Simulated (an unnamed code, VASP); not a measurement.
**Li48HO24 in two plane-wave programs**

Wanted: the spread between two codes on one cell, functional and k mesh. The structure shown is the end of the VASP relaxation below.

Method: plane waves, with VASP 6.6.1 beside it; single point at PBEsol, in the unnamed code.

### 1. Set-up

The cell holds 73 atoms: 24 O, 48 Li and 1 H. Cell: a = 8.600 Å, b = 13.002 Å, c = 9.752 Å, α = 60.0°, β = 55.5°, γ = 40.9°. It derives from Li2O. Nearest the centre at fractional (0.250, 0.062, 0.167): H73 at 0.01 Å, Li26 at 1.89 Å, Li28 at 1.90 Å, Li51 at 1.91 Å, Li25 at 1.91 Å, Li49 at 1.91 Å, Li61 at 1.91 Å, Li58 at 1.92 Å. The cell carries charge −1.

### 2. VASP: relaxation, PBEsol

This run makes the geometry at which the two programs are then compared.

Lines of VASP's logs that name or quote its potential files are left out.

INCAR reads:

```
SYSTEM = Li48HO24
PREC = Normal
ENCUT = 400
EDIFF = 1E-05
NELM = 120
ISMEAR = 0
SIGMA = 0.05
LREAL = Auto
ALGO = Fast
GGA = PS
NELECT = 194
NBANDS = 152
LORBIT = 11
LWAVE = True
LCHARG = .FALSE.
NCORE = 8
IBRION = 2
NSW = 50
ISIF = 2
EDIFFG = -0.03
POTIM = 0.4
MAXMIX = 40
ISYM = 0
```

POSCAR reads:

```
Li48HO24
1.0
    2.2985170324      4.5970340648      6.8955510972
    9.1940681296      0.0000000000      9.1940681296
    6.8955510972      6.8955510972      0.0000000000
O Li H
24 48 1
Direct
    0.0000000000      0.0000000000      0.0000000000
    0.0175722200      0.9905542200      0.3294483800
    0.0000000000      0.0000000000      0.6666666700
    0.0039835500      0.2459990000      0.0015973400
    0.9999727100      0.2515049900      0.3299051900
    0.0000000000      0.2500000000      0.6666666700
    0.0000000000      0.5000000000      0.0000000000
    0.0000000000      0.5000000000      0.3333333300
    0.0000000000      0.5000000000      0.6666666700
    0.0000000000      0.7500000000      0.0000000000
    0.0000000000      0.7500000000      0.3333333300
    0.0000000000      0.7500000000      0.6666666700
    0.4997014500      0.1215376800      0.0039773800
    0.5000000000      0.1250000000      0.3333333300
    0.5000000000      0.1250000000      0.6666666700
    0.5000000000      0.3750000000      0.0000000000
    0.5000000000      0.3750000000      0.3333333300
    0.5000000000      0.3750000000      0.6666666700
    0.5000000000      0.6250000000      0.0000000000
    0.5000000000      0.6250000000      0.3333333300
    0.5000000000      0.6250000000      0.6666666700
    0.4989845300      0.8722821700      0.0035043200
    0.5009615000      0.8781901000      0.3221034300
    0.5000000000      0.8750000000      0.6666666700
    0.1287312000      0.0282017000      0.0829251600
    0.1319693800      0.0317879200      0.4081698100
    0.1250000000      0.0312500000      0.7500000000
    0.1298185900      0.2772946600      0.0840002000
    0.1250000000      0.2812500000      0.4166666700
    0.1250000000      0.2812500000      0.7500000000
    0.1250000000      0.5312500000      0.0833333300
    0.1250000000      0.5312500000      0.4166666700
    0.1250000000      0.5312500000      0.7500000000
    0.1250000000      0.7812500000      0.0833333300
    0.1250000000      0.7812500000      0.4166666700
    0.1250000000      0.7812500000      0.7500000000
    0.6250000000      0.1562500000      0.0833333300
    0.6250000000      0.1562500000      0.4166666700
    0.6250000000      0.1562500000      0.7500000000
    0.6250000000      0.4062500000      0.0833333300
    0.6250000000      0.4062500000      0.4166666700
    0.6250000000      0.4062500000      0.7500000000
    0.6250000000      0.6562500000      0.0833333300
    0.6250000000      0.6562500000      0.4166666700
    0.6250000000      0.6562500000      0.7500000000
    0.6330625500      0.9000441000      0.0869866800
    0.6250000000      0.9062500000      0.4166666700
    0.6250000000      0.9062500000      0.7500000000
    0.3793213100      0.0875740300      0.2499992600
    0.3750000000      0.0937500000      0.5833333300
    0.3780538200      0.0885620200      0.9164969800
    0.3750000000      0.3437500000      0.2500000000
    0.3750000000      0.3437500000      0.5833333300
    0.3750000000      0.3437500000      0.9166666700
    0.3750000000      0.5937500000      0.2500000000
    0.3750000000      0.5937500000      0.5833333300
    0.3750000000      0.5937500000      0.9166666700
    0.3722296800      0.8429407500      0.2533529700
    0.3750000000      0.8437500000      0.5833333300
    0.3750000000      0.8437500000      0.9166666700
    0.8658783900      0.2227038900      0.2512797600
    0.8750000000      0.2187500000      0.5833333300
    0.8750000000      0.2187500000      0.9166666700
    0.8750000000      0.4687500000      0.2500000000
    0.8750000000      0.4687500000      0.5833333300
    0.8750000000      0.4687500000      0.9166666700
    0.8750000000      0.7187500000      0.2500000000
    0.8750000000      0.7187500000      0.5833333300
    0.8750000000      0.7187500000      0.9166666700
    0.8750000000      0.9687500000      0.2500000000
    0.8750000000      0.9687500000      0.5833333300
    0.8750000000      0.9687500000      0.9166666700
    0.2615367500      0.0582951300      0.1641434100
```

KPOINTS reads:

```
Automatic mesh
0
Gamma
2 2 2
0 0 0
```

PAW data sets: O, Li and H (PBE family, release 64).

Run with:

```
> mpirun -np 8 vasp_std
```

Numbers of over 12 decimals in the logs are rounded to 6 here.

Output:

```text
[banner, memory and clock lines left out]
running    8 mpi-ranks, on    1 nodes
[...]
|                                                                             |
|           W    W    AA    RRRRR   N    N  II  N    N   GGGG   !!!           |
|           W    W   A  A   R    R  NN   N  II  NN   N  G    G  !!!           |
|           W    W  A    A  R    R  N N  N  II  N N  N  G       !!!           |
|           W WW W  AAAAAA  RRRRR   N  N N  II  N  N N  G  GGG   !            |
|           WW  WW  A    A  R   R   N   NN  II  N   NN  G    G                |
|           W    W  A    A  R    R  N    N  II  N    N   GGGG   !!!           |
|                                                                             |
|     For optimal performance we recommend to set                             |
|       NCORE = 2 up to number-of-cores-per-socket                            |
|     NCORE specifies how many cores store one orbital (NPAR=cpu/NCORE).      |
|     This setting can greatly improve the performance of VASP for DFT.       |
[...]
RMM:   7    -0.350758252463E+03    0.74951E+00   -0.75083E+00  2432   0.477E+00    0.779E+00
RMM:   8    -0.350242228770E+03    0.51602E+00   -0.26423E+00  2432   0.472E+00    0.204E+00
RMM:   9    -0.350178430850E+03    0.63798E-01   -0.10362E-01  2432   0.763E-01    0.163E+00
[...]
RMM:  15    -0.350136274703E+03    0.29681E-04   -0.17834E-04  2432   0.287E-02    0.299E-02
RMM:  16    -0.350136257431E+03    0.17272E-04   -0.14128E-04  2432   0.247E-02    0.881E-03
RMM:  17    -0.350136255248E+03    0.21832E-05   -0.49558E-06  1646   0.479E-03
   1 F= -.35013626E+03 E0= -.35013626E+03  d E =-.350136E+03
[... from here on, the cycles between the ionic steps are left out ...]
   2 F= -.35150447E+03 E0= -.35150447E+03  d E =-.136821E+01
   3 F= -.35184083E+03 E0= -.35184083E+03  d E =-.170458E+01
   4 F= -.35184260E+03 E0= -.35184260E+03  d E =-.170634E+01
   5 F= -.35189603E+03 E0= -.35189603E+03  d E =-.534288E-01
   6 F= -.35191699E+03 E0= -.35191699E+03  d E =-.743908E-01
   7 F= -.35192254E+03 E0= -.35192254E+03  d E =-.555225E-02
   8 F= -.35192474E+03 E0= -.35192474E+03  d E =-.775161E-02
   9 F= -.35192686E+03 E0= -.35192686E+03  d E =-.211638E-02
  10 F= -.35192775E+03 E0= -.35192775E+03  d E =-.300444E-02
[...]
reached required accuracy - stopping structural energy minimisation
 writing wavefunctions
```

Parts of OUTCAR (step 2):

```text
  FREE ENERGIE OF THE ION-ELECTRON SYSTEM (eV)
  ---------------------------------------------------
  free  energy   TOTEN  =      -351.9277454185 eV

  energy  without entropy=     -351.9277454185  energy(sigma->0) =     -351.92774542

 reached required accuracy - stopping structural energy minimisation

[... 2 further parts left out ...]
[key lines of the parts left out:]
E-fermi :   2.9170
```

The cell is charged against a uniform background.

[end of part 1 of 2]

[Lines on the potential files, build, host, timing and source positions are cut from VASP's logs without a mark.]

[Logs are printed without paths, hosts, clocks, repeated set-up lines and the standing remarks that a program may print on its own settings, such as how far it seeks lower states.]

[Hosts, paths, dates, database ids (printed as entryN), source tags and the programs' standing remarks are cut or masked in the printed files.]
